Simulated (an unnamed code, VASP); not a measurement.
# TiFe: VASP beside the unnamed code, part 2 of 2

One calculation is typed for both programs; each brings its own data sets and cutoff. How far apart do they land?  The cell comes out of the VASP series on this material, whose earlier steps may have relaxed, scaled or displaced it; both programs get it as it stands.

VASP 6.6.1 and the unnamed code.

So far: Set-up; VASP: relaxation of cell and atoms, PBEsol.

**3. The unnamed code: relaxation of cell and atoms, PBEsol**

Level of this step: the unnamed code beside VASP: Kohn-Sham DFT, plane waves, PBEsol (unnamed code).

The unnamed code runs on its default PAW (the set named soft_2) files.

The same cell, functional, mesh and smearing now go to the unnamed code, which takes its cutoff from its data sets.

Input file input.yaml:

```yaml
crystal:
  lattice:
    - [2.9133323054, 0.0, 0.0]
    - [0.0, 2.9133323054, 0.0]
    - [0.0, 0.0, 2.9133323054]
  atoms:
    - { symbol: Fe, position: [0.0, 0.0, 0.0], spin: 3.0 }
    - { symbol: Ti, position: [0.5, 0.5, 0.5], spin: 1.0 }
hamiltonian:
  xc: pbesol
  pseudopotentials: { kind: paw }
magnetization:
  spin_polarized: true
kpoints:
  mp_grid: { grid: [16, 16, 16] }
scf:
  occupations: { method: methfessel_paxton, width: 0.15 }
relax:
  f_tol: 0.01
  max_steps: 60
  cell: { stress_tol: 0.05 }
output:
  forces: true
  stress: true
```

Started as:

```bash
dft run input.yaml --threads 4 --pin off --max-ram 9216MiB --backend cpu --events-out ev --progress --plain --runs-dir out
```

Numbers of over 12 decimals in the logs are rounded to 6 here.

Log:

```text
Engine: dft, aarch64-unknown-linux-gnu
Pseudopotentials: kind: paw
Pseudopotential: Fe, paw, valence charge 16, recommended cutoff 420 eV (normal), Fe.paw
Pseudopotential: Ti, paw, valence charge 12, recommended cutoff 420 eV (normal), Ti.paw
Functional definition: PBEsol
  exchange = pbesol_x
  correlation = pbesol_c
Crystal: 2 atoms, lattice volume = 24.727 Å³
Basis set: ecut = 420 eV, 461 PW (Γ), exchange–correlation on 40×40×40 points (8 copies of the dense FFT grid, shifted against one another)
Bands: 20, of which v1, the nominal top of the filled ones, is band 14 counted from 1 (13 counted from 0)
Symmetry: 48 space group operations
Space group: Pm-3m (ITA 221), of the structure as read, at distance tolerance 2.9e-5 Å
Magnetic group: BNS 221.92 (UNI 1594), of the structure as read, at distance tolerance 2.9e-5 Å
k-points: 165 of 4096
Non-local potential: Fe, projectors of the file, l = 0: 3, l = 1: 2, l = 2: 3, l = 3: 1
Non-local potential: Ti, projectors of the file, l = 0: 3, l = 1: 2, l = 2: 3, l = 3: 1
PAW form: soft (Blöchl's): semilocal exchange-correlation on the pseudo side does not see the compensation charge
PAW frozen core: Fe, regenerated for the run's functional, and the local potential with it (the file was generated under x = pbe(κ = 0.804, μ = 0.219515), c = pbe(β = 0.066725))
PAW frozen core: Ti, regenerated for the run's functional, and the local potential with it (the file was generated under x = pbe(κ = 0.804, μ = 0.219515), c = pbe(β = 0.066725))
PAW one-centre angular grid: Fe, 590 points (default); XC on 64 Gauss nodes
PAW one-centre angular grid: Ti, 590 points (default); XC on 64 Gauss nodes
Initial density: superposition of atomic densities (chi_scale 0.1, normalization cell)
Starting moments: Σ|m| = 4 μB on 2 of 2 sites
Initial wavefunctions: pseudopotential atomic-orbital guess
Functional: x = pbesol(κ = 0.804, μ = 0.123457), c = pbesol(β = 0.046)
SCF iter   1: F=—  HF=-6922.143674 eV  |F-HF|=—  |Δ(HF+E_count)|=         —  Δρ=1.14e-1 (↑1.14e-1 ↓4.15e-2)  dr2=2.30e0  dr2_m=9.69e-1  M=2.160 μB ∫|m|=2.311 μB  β_m=0.30  ethr=3.10e-3  ⟨swp⟩=4.2  Hψ=24132  notcnv=0
Mixer restart at iter 1: flushing history
preconditioner: auto → none  [metal: Δε(μ)=0.000 eV  Ē_g=6.120 eV  σ=0.150 eV  W_gap=0.00  n_scr=6 (ndim 8)  ℏωp=25.9 eV  f_vac=0.000  D(μ)=2.42/eV (n_scr^D=26)  sad-step TF]
SCF iter   2: F=—  HF=-6921.616098 eV  |F-HF|=—  |Δ(HF+E_count)|=   5.28e-1  Δρ=7.20e-2 (↑7.20e-2 ↓3.99e-2)  dr2=6.46e-1  dr2_m=6.23e-1  M=1.949 μB ∫|m|=2.238 μB  β_m=0.51  ethr=3.10e-3  ⟨swp⟩=2.5  Hψ=13128  notcnv=0  defer=206
SCF iter   3: F=—  HF=-6922.850630 eV  |F-HF|=—  |Δ(HF+E_count)|=    1.23e0  Δρ=7.79e-2 (↑7.79e-2 ↓3.86e-2)  dr2=1.40e0  dr2_m=4.84e-1  M=1.251 μB ∫|m|=2.177 μB  β_m=0.45  ethr=2.31e-3  ⟨swp⟩=3.2  Hψ=14374  notcnv=0  defer=205
SCF iter   4: F=—  HF=-6923.145446 eV  |F-HF|=—  |Δ(HF+E_count)|=   2.95e-1  Δρ=3.80e-2 (↑2.91e-2 ↓3.80e-2)  dr2=3.59e-2  dr2_m=2.46e-1  M=0.831 μB ∫|m|=2.157 μB  β_m=0.68  ethr=2.31e-3  ⟨swp⟩=2.7  Hψ=13306  notcnv=0  defer=256
SCF iter   5: F=—  HF=-6923.944572 eV  |F-HF|=—  |Δ(HF+E_count)|=         —  Δρ=9.63e-2 (↑9.63e-2 ↓8.60e-2)  dr2=2.47e-2  dr2_m=1.87e0  M=0.017 μB ∫|m|=0.690 μB  β_m=1.00  ethr=1.28e-4  ⟨swp⟩=2.1  Hψ=11749  notcnv=0  defer=258
Mixer restart at iter 5: flushing history
SCF iter   6: F=—  HF=-6923.743106 eV  |F-HF|=—  |Δ(HF+E_count)|=   2.01e-1  Δρ=3.58e-2 (↑1.06e-2 ↓3.58e-2)  dr2=4.40e-1  dr2_m=3.66e-2  M=0.027 μB ∫|m|=0.445 μB  β_m=0.68  ethr=1.79e-4  ⟨swp⟩=2.5  Hψ=14344  notcnv=0  defer=309
SCF iter   7: F=—  HF=-6924.029218 eV  |F-HF|=—  |Δ(HF+E_count)|=   2.86e-1  Δρ=7.49e-2 (↑7.49e-2 ↓4.51e-2)  dr2=3.01e0  dr2_m=5.13e-2  M=-0.005 μB ∫|m|=0.253 μB  β_m=0.35  ethr=1.79e-4  ⟨swp⟩=3.0  Hψ=16666  notcnv=0  defer=254  recentre
SCF iter   8: F=—  HF=-6923.702391 eV  |F-HF|=—  |Δ(HF+E_count)|=   3.27e-1  Δρ=1.97e-2 (↑7.07e-3 ↓1.97e-2)  dr2=3.51e-2  dr2_m=4.03e-2  M=0.013 μB ∫|m|=0.308 μB  β_m=0.21  ethr=1.79e-4  ⟨swp⟩=2.6  Hψ=15866  notcnv=0  defer=280
SCF iter   9: F=—  HF=-6923.699143 eV  |F-HF|=—  |Δ(HF+E_count)|=   3.25e-3  Δρ=1.03e-2 (↑8.97e-3 ↓1.03e-2)  dr2=6.94e-4  dr2_m=2.09e-2  M=0.007 μB ∫|m|=0.222 μB  β_m=0.27  ethr=1.25e-4  ⟨swp⟩=1.7  Hψ=9807  notcnv=0  defer=269
SCF iter  10: F=—  HF=-6923.701105 eV  |F-HF|=—  |Δ(HF+E_count)|=   1.96e-3  Δρ=3.71e-3 (↑2.76e-3 ↓3.71e-3)  dr2=3.20e-3  dr2_m=1.44e-3  M=0.002 μB ∫|m|=0.090 μB  β_m=0.70  ethr=2.48e-6  ⟨swp⟩=2.0  Hψ=11212  notcnv=0  defer=268
SCF iter  11: F=—  HF=-6923.700239 eV  |F-HF|=—  |Δ(HF+E_count)|=   8.65e-4  Δρ=5.93e-3 (↑5.93e-3 ↓4.67e-3)  dr2=4.37e-4  dr2_m=6.26e-3  M=-0.004 μB ∫|m|=0.097 μB  β_m=0.59  ethr=2.48e-6  ⟨swp⟩=2.3  Hψ=12949  notcnv=0  defer=268
SCF iter  12: F=—  HF=-6923.700053 eV  |F-HF|=—  |Δ(HF+E_count)|=   1.86e-4  Δρ=2.34e-3 (↑2.34e-3 ↓1.93e-3)  dr2=5.29e-5  dr2_m=1.02e-3  M=-0.002 μB ∫|m|=0.039 μB  β_m=0.79  ethr=1.56e-6  ⟨swp⟩=2.0  Hψ=9813  notcnv=0  defer=266
SCF iter  13: F=—  HF=-6923.700023 eV  |F-HF|=—  |Δ(HF+E_count)|=   3.01e-5  Δρ=5.65e-4 (↑5.65e-4 ↓3.58e-4)  dr2=1.03e-5  dr2_m=4.73e-5  M=-0.000 μB ∫|m|=0.009 μB  β_m=0.87  ethr=1.89e-7  ⟨swp⟩=2.4  Hψ=11192  notcnv=0  defer=265
[...]
SCF iter  17: F=—  HF=-6923.697128 eV  |F-HF|=—  |Δ(HF+E_count)|=   1.42e-3  S|Δr|=    0.00e0  Δρ=1.04e-4 (↑1.00e-4 ↓1.04e-4)  dr2=8.43e-6  dr2_m=8.77e-10  M=-0.000 μB ∫|m|=0.000 μB  β_m=0.60  ethr=2.18e-10  ⟨swp⟩=4.2  Hψ=18621  notcnv=0  defer=255
SCF iter  18: F=—  HF=-6923.697128 eV  |F-HF|=—  |Δ(HF+E_count)|=   5.34e-7  S|Δr|=    0.00e0  Δρ=1.09e-5 (↑1.09e-5 ↓1.01e-5)  dr2=1.24e-7  dr2_m=4.80e-10  M=-0.000 μB ∫|m|=0.000 μB  β_m=0.50  ethr=2.18e-10  ⟨swp⟩=2.0  Hψ=11062  notcnv=0  defer=253
SCF iter  19: F=—  HF=-6923.697128 eV  |F-HF|=—  |Δ(HF+E_count)|=   2.69e-8  S|Δr|=    0.00e0  Δρ=3.96e-6 (↑3.96e-6 ↓1.44e-6)  dr2=9.10e-9  dr2_m=4.01e-10  M=-0.000 μB ∫|m|=0.000 μB  β_m=0.65  ethr=2.18e-10  ⟨swp⟩=3.3  Hψ=17481  notcnv=0
SCF iter  20: F=—  HF=-6923.697128 eV  |F-HF|=—  |Δ(HF+E_count)|=  4.56e-10  S|Δr|=    0.00e0  Δρ=1.66e-6 (↑1.66e-6 ↓5.74e-7)  dr2=3.79e-10  dr2_m=2.73e-10  M=-0.000 μB ∫|m|=0.000 μB  β_m=0.82  ethr=3.25e-11  ⟨swp⟩=2.1  Hψ=12595  notcnv=0
SCF iter  21: F=—  HF=-6923.697128 eV  |F-HF|=—  |Δ(HF+E_count)|=  2.00e-10  S|Δr|=    0.00e0  Δρ=1.76e-6 (↑4.02e-7 ↓1.76e-6)  dr2=1.11e-9  dr2_m=1.06e-10  M=-0.000 μB ∫|m|=0.000 μB  β_m=0.82  ethr=1.35e-12  ⟨swp⟩=2.0  Hψ=12223  notcnv=0
SCF iter  22: F=-6923.697128 eV  HF=-6923.697128 eV  |F-HF|=4.37e-11  |Δ(HF+E_count)|=  2.91e-11  S|Δr|=    0.00e0  Δρ=2.43e-7 (↑2.43e-7 ↓1.70e-7)  dr2=4.39e-11  dr2_m=3.49e-13  M=-0.000 μB ∫|m|=0.000 μB  ethr=1.35e-12  ⟨swp⟩=2.0  Hψ=12244  notcnv=0
WARN: the starting moments were not kept: the SCF closed with an absolute magnetisation of 2.8e-6 μB, where they sum to 4 μB in size (2 sites). That is at most 0.1 of that sum. Measured as dr2_m measures the in/out step, that magnetisation stands 4.5e-12 eV from none, at or under the dr2_threshold of 1.0e-7 eV: it is no larger than a step whose dr2_m would equal this threshold. The system may hold no moment; this SCF [...]
SCF 1 converged in 22 iterations: F = -6923.697128 eV  dr2 = 4.39e-11
  greatest PAW one-centre occupation: 1.000 electrons in one spin orbital (limit 2), on the Fe atom at site 0 (counted from 0), in its partial waves of l = 0
relax step   1: F+E_penalty+E_count = -6923.69712790 eV  Δ(F+E_penalty+E_count) = +0.000e0 eV  max|allowed force component| = 2.827e-30 eV/Å  Δτ_max = 0.0000 Å  P = +0.597 GPa  Ω = 24.727 Å³  (22 SCF iters, dr2 threshold 1.00e-7 eV, accepted)
[...]
relax step   2: F+E_penalty+E_count = -6923.69723178 eV  Δ(F+E_penalty+E_count) = -1.039e-4 eV  max|allowed force component| = 3.353e-30 eV/Å  Δτ_max = 0.0000 Å  P = +0.060 GPa  Ω = 24.789 Å³  energy of the carried Pulay correction = -2.357e-5 eV  (9 SCF iters, dr2 threshold 2.00e-7 eV, accepted)
[...]
relax step   3: F+E_penalty+E_count = -6923.69723046 eV  Δ(F+E_penalty+E_count) = +1.320e-6 eV  max|allowed force component| = 5.785e-29 eV/Å  Δτ_max = 0.0000 Å  P = +0.000 GPa  Ω = 24.796 Å³  energy of the carried Pulay correction = -2.620e-5 eV  (8 SCF iters, dr2 threshold 8.94e-9 eV, accepted)
[...]
relax step   4: F+E_penalty+E_count = -6923.69725749 eV  Δ(F+E_penalty+E_count) = -2.703e-5 eV  max|allowed force component| = 8.020e-30 eV/Å  Δτ_max = 0.0000 Å  P = +0.002 GPa  Ω = 24.796 Å³  stress off target by 2.42e-3 GPa  SCF on the basis re-selected at this cell (its energy is not comparable with the rows above)  (5 SCF iters)
basis re-selected at this cell: Δ(F+E_penalty+E_count) = -2.703e-5 eV, ΔP = +0.002 GPa vs the last step (what re-selecting the basis moved, of the pressure what is left beyond the Pulay correction that the steps carried, after the strain that the cell walked since its last selection, with what the two solves' SCF thresholds leave and, on support functions, any second-order correction that the steps lacked; it is no m [...]
SCF converged after 5 iterations
Stability not checked: this state was not tested for a lower state beside it, because cold or Methfessel-Paxton smearing, or corrected tetrahedra, fill the levels in a way that the test cannot read (fill_not_monotonic; see scf.lower_state_search)
Magnetization: -0.0000 μB (14.0000 up, 14.0000 down)
Absolute magnetization: 0.0000 μB (∫|ρ↑−ρ↓|, with the PAW one-centre terms)
Spin contamination: 0.0000 ħ² per cell (⟨S²⟩ above its minimum at these occupations)
Per-site moments (μB) at R_I (Å): [(-9.855586983710625e-7, 1.041717), (5.979545496614605e-7, 1.041717)]
Free energy (F): -6923.697257 eV
Harris-Foulkes:  -6923.697257 eV  (|F-HF|=0.00e0)
Internal energy: -6923.698291 eV  (E = F + TS)
E sigma→0 (E₀):  -6923.697516 eV
Entropy (-TS):   0.001034 eV (0.517 meV/atom)
Fermi energy:    18.132893 eV
--- Per-component energies (eV) ---
  E_band       = -321.423098
  E_kinetic    = 632.387038
  E_local      = -2855.163808  (includes V_loc(G=0)·N_el)
  E_nonlocal   = 223.392101
  E_hartree    = 1210.734173
  E_xc         = -216.988724
  E_vxc        = -277.159628  (∫ρ·V_xc dr)
  E_paw        = -2355.905517  (= ΣΔE_a)
  E_vpaw       = -466.348063  (= ΣTr[D̂ρ^β])
  E_aug_tail   = 0.000935  (compensation charges beyond the density's cutoff)
  E_ewald      = -3562.473075
  E_core_change = 0.318586  (= ΣΔE_core)
  E_smearing   = 0.001034  (= −TS)
  E_closure    = -0.000000  (closes the sum)
  Σ components = -6923.697257   (vs F -6923.697257, Δ=0.00e0)
--- Forces (eV/Å), atoms counted from 1 ---
  atom   1  Fe    -0.00000000     0.00000000    -0.00000000
  atom   2  Ti    -0.00000000     0.00000000     0.00000000
  max |Σ_I F_I| component: 1.76e-29 eV/Å
--- Stress (GPa, compression-positive) ---
        0.002421       0.000000       0.000000
        0.000000       0.002421      -0.000000
        0.000000      -0.000000       0.002421
  P = ⅓ Tr σ = 0.0024 GPa (0.024 kbar)
--- Relaxed structure (3 steps of the walk, 3 accepted, 1 SCFs on fresh bases) ---
  F+E_penalty+E_count = -6923.69725749 eV   max|allowed force component| = 8.020e-30 eV/Å   (the final SCF, on the basis selected at the relaxed cell)
  cell:  # Å, volume = 24.7962 Å³
    - [2.916051, 0, 0]
    - [0, 2.916051, 0.0]
    - [0, 0.0, 2.916051]
  atoms:
    - { symbol: Fe, position: [0, 0, 0] }
    - { symbol: Ti, position: [0.500000, 0.500000, 0.500000] }
```

Wall time 21 s (4 threads of Arm Neoverse N1, shared host); peak memory 0.45 GiB; 79 s of CPU time.

**4. Comparison**

Known differences besides the PAW data sets themselves: both relaxations stop at a tolerance, which leaves soft axes loose, and VASP keeps its plane-wave basis; the data sets hold 28 valence electrons in the unnamed code (default PAW (the set named soft_2) files) and 20 in VASP; the cutoff is 420 eV in the unnamed code and 450 eV in VASP; the unnamed code makes its cores anew for this functional, VASP keeps those of its PBE data sets; the unnamed code adds a Pulay correction to the stress that steers its cell, VASP none. Total energies have different zeros and are not compared.

Both answers:

```csv
quantity,unnamed code,VASP,difference
volume (Å³),24.80,24.70,+0.37 %
"edge a after relaxation, in the typed setting (Å)",2.916,2.912,+0.13 %
```

The walks stopped with 0.00 GPa left in the unnamed code and 0.04 GPa in VASP; each walk ends within a tolerance, so the volume difference is uncertain by about these residues over the bulk modulus, most in soft cells.

**5. VASP: relaxation of cell and atoms, LDA**

The relaxed volume is the usual yardstick between codes: its relative difference is about their pressure difference at one cell divided by the bulk modulus. The cell compared in this pair holds 24.00 Å³, against 24.73 Å³ for the pair before.

Input file INCAR:

```
SYSTEM = TiFe
PREC = Accurate
ENCUT = 450
EDIFF = 1E-06
NELM = 100
ISMEAR = 1
SIGMA = 0.15
LREAL = .FALSE.
ALGO = Normal
GGA = CA
NBANDS = 20
ISPIN = 2
MAGMOM = 3 1
LASPH = .TRUE.
LMAXMIX = 4
LORBIT = 11
LWAVE = .FALSE.
LCHARG = .FALSE.
KPAR = 4
IBRION = 2
NSW = 50
ISIF = 3
EDIFFG = -0.006
```

Input file POSCAR:

```
TiFe
1.0
    2.8844536915      0.0000000000      0.0000000000
    0.0000000000      2.8844536915      0.0000000000
    0.0000000000      0.0000000000      2.8844536915
Fe Ti
1 1
Direct
    0.0000000000      0.0000000000      0.0000000000
    0.5000000000      0.5000000000      0.5000000000
```

Input file KPOINTS:

```
Automatic mesh
0
Gamma
16 16 16
0 0 0
```

PAW data sets: Fe and Ti_sv (LDA family, release 64).

Started as:

```bash
mpirun -np 4 vasp_std
```

Log:

```text
[banner, memory and clock lines left out]
running    4 mpi-ranks, on    1 nodes
[...]
LDA part: xc-table for (Slater(with rela. corr.)+CA(PZ))
 , standard interpolation
 POSCAR, INCAR and KPOINTS ok, starting setup
[...]
entering main loop
       N       E                     dE             d eps       ncg     rms          rms(c)
DAV:   1     0.153815278196E+03    0.15382E+03   -0.90639E+03 14172   0.121E+03
DAV:   2    -0.660209239729E+01   -0.16042E+03   -0.15240E+03 13272   0.301E+02
DAV:   3    -0.195161280649E+02   -0.12914E+02   -0.12587E+02 20576   0.823E+01
DAV:   4    -0.200155294146E+02   -0.49940E+00   -0.49710E+00 15640   0.129E+01
[...]
DAV:  14    -0.189162536742E+02    0.16943E-04   -0.21642E-05 18104   0.363E-02    0.257E-02
DAV:  15    -0.189162506500E+02    0.30241E-05   -0.59633E-06 13964   0.212E-02    0.130E-02
DAV:  16    -0.189162506492E+02    0.84037E-09   -0.92581E-07  8336   0.894E-03
   1 F= -.18916251E+02 E0= -.18916463E+02  d E =-.189163E+02  mag=    -0.0000
[...]
DAV:   7    -0.189162376570E+02   -0.23103E-05   -0.52483E-06 13816   0.159E-02    0.374E-03
DAV:   8    -0.189162377541E+02   -0.97154E-07   -0.51265E-07 10156   0.433E-03
   2 F= -.18916238E+02 E0= -.18916440E+02  d E =0.128951E-04  mag=     0.0000
 trial-energy change:    0.000013  1 .order    0.000009   -0.000092    0.000110
 step:   0.4266(harm=  0.4565)  dis= 0.00000  next Energy=   -18.916270 (dE=-0.193E-04)
[...]
N       E                     dE             d eps       ncg     rms          rms(c)
DAV:   1    -0.189168082318E+02   -0.57057E-03   -0.95512E-03 16096   0.133E+00    0.216E-01
DAV:   2    -0.189168710045E+02   -0.62773E-04   -0.47185E-03 15400   0.836E-01    0.293E-01
DAV:   3    -0.189163874760E+02    0.48353E-03   -0.43285E-03 17980   0.648E-01    0.133E-01
DAV:   4    -0.189162587316E+02    0.12874E-03   -0.39624E-04 19920   0.180E-01    0.198E-02
DAV:   5    -0.189162657054E+02   -0.69738E-05   -0.15388E-05 18556   0.230E-02    0.181E-02
DAV:   6    -0.189162723438E+02   -0.66384E-05   -0.17402E-05 20484   0.178E-02    0.844E-03
DAV:   7    -0.189162731206E+02   -0.77689E-06   -0.16479E-06 12368   0.905E-03
   3 F= -.18916273E+02 E0= -.18916481E+02  d E =-.224714E-04  mag=     0.0000
[...]
reached required accuracy - stopping structural energy minimisation
```

OUTCAR, selected parts (step 5):

```text
  Total        0.0073562      0.0073562      0.0073562      0.0000000      0.0000000     -0.0000000
  in kB        0.4916465      0.4916465      0.4916465      0.0000000      0.0000000     -0.0000000
  external PRESSURE =       0.4916465 kB  Pullay stress =       0.0000000 kB

 POSITION                                       TOTAL-FORCE (eV/Angst)
 -----------------------------------------------------------------------------------
      0.00000      0.00000      0.00000         0.000000     -0.000000      0.000000
      1.44170      1.44170      1.44170        -0.000000      0.000000      0.000000
 -----------------------------------------------------------------------------------
    total drift:                               -0.000000      0.000000      0.000000

  FREE ENERGIE OF THE ION-ELECTRON SYSTEM (eV)
  ---------------------------------------------------
  free  energy   TOTEN  =       -18.9162731206 eV

  energy  without entropy=      -18.9168958627  energy(sigma->0) =      -18.91648070

 magnetization (x)
# of ion       s       p       d       tot
------------------------------------------
    1        0.000  -0.000   0.000   0.000
    2        0.000  -0.000  -0.000  -0.000
--------------------------------------------------
tot          0.000  -0.000   0.000   0.000

[... 2 parts as in an earlier step ...]

[... 2 further parts left out ...]
[key lines of the parts left out:]
E-fermi :   9.0945
```

**6. The unnamed code: relaxation of cell and atoms, LDA**

The same cell, functional (in two slightly different forms), mesh and smearing now go to the unnamed code, which takes its cutoff from its data sets.

The cell comes out of the VASP series on this material, whose earlier steps may have relaxed, scaled or displaced it; both programs get it as it stands.

input.yaml, the sections that differ from step 3:

```yaml
crystal:
  lattice:
    - [2.8844536915, 0.0, 0.0]
    - [0.0, 2.8844536915, 0.0]
    - [0.0, 0.0, 2.8844536915]
  atoms:
    - { symbol: Fe, position: [0.0, 0.0, 0.0], spin: 3.0 }
    - { symbol: Ti, position: [0.5, 0.5, 0.5], spin: 1.0 }
hamiltonian:
  xc: lda
  pseudopotentials: { kind: paw }
# magnetization, kpoints, scf, relax, output: as in step 3
```

Started as:

```bash
dft run input.yaml --threads 4 --pin off --max-ram 9216MiB --backend cpu --events-out ev --progress --plain --runs-dir out
```

Log:

```text
[...]
Crystal: 2 atoms, lattice volume = 23.999 Å³
Basis set: ecut = 420 eV, 461 PW (Γ)
Bands: 20, of which v1, the nominal top of the filled ones, is band 14 counted from 1 (13 counted from 0)
Symmetry: 48 space group operations
[...]
k-points: 165 of 4096
[...]
Starting moments: Σ|m| = 4 μB on 2 of 2 sites
[...]
0.000000       0.047087       0.000000
       -0.000000       0.000000       0.047087
  P = ⅓ Tr σ = 0.0471 GPa (0.471 kbar)
--- Relaxed structure (2 steps of the walk, 2 accepted, 1 SCFs on fresh bases) ---
[...]
cell:  # Å, volume = 24.0267 Å³
    - [2.885570, 0, 0.0]
    - [0, 2.885570, 0]
    - [0, 0, 2.885570]
  atoms:
    - { symbol: Fe, position: [0, 0, 0.0] }
    - { symbol: Ti, position: [0.5, 0.5, 0.5] }
[key lines of the parts left out:]
SCF converged after 5 iterations
Magnetization: -0.0000 μB (14.0000 up, 14.0000 down)
Free energy (F): -6871.341062 eV
Fermi energy:    18.570575 eV
```

The job ended after 16 s (4 threads; peak memory 0.44 GiB).

**7. Comparison**

What differs besides the data sets and the points named for the pairs above, as far as they apply: the two LDA forms differ slightly; the unnamed code makes its cores anew for this functional, VASP keeps those of its LDA data sets. Total energies have different zeros and are not compared.

Both answers:

```csv
quantity,unnamed code,VASP,difference
volume (Å³),24.03,23.97,+0.23 %
"edge a after relaxation, in the typed setting (Å)",2.886,2.883,+0.08 %
```

The walks stopped with 0.05 GPa left in the unnamed code and 0.05 GPa in VASP; each walk ends within a tolerance, so the volume difference is uncertain by about these residues over the bulk modulus, most in soft cells.

**8. What came out**

```yaml
difference_in_volume_relaxation_of_cell_and_atoms_pbesol: 0.37 %
difference_in_volume_relaxation_of_cell_and_atoms_lda: 0.23 %
```

In words: The difference in volume is 0.37 % (relaxation of cell and atoms, PBEsol), within the 1.2 % picked in this series as the mark of a large difference, as far as the stopping tolerances let one tell. How closely two codes agree says nothing of how well the functional describes the real material.

[Lines on the potential files, build, host, timing and source positions are cut from VASP's logs without a mark.]

[Logs are printed without paths, hosts, clocks, repeated set-up lines and the standing remarks that a program may print on its own settings, such as how far it seeks lower states.]

[Hosts, paths, dates, database ids (printed as entryN), source tags and the programs' standing remarks are cut or masked in the printed files.]
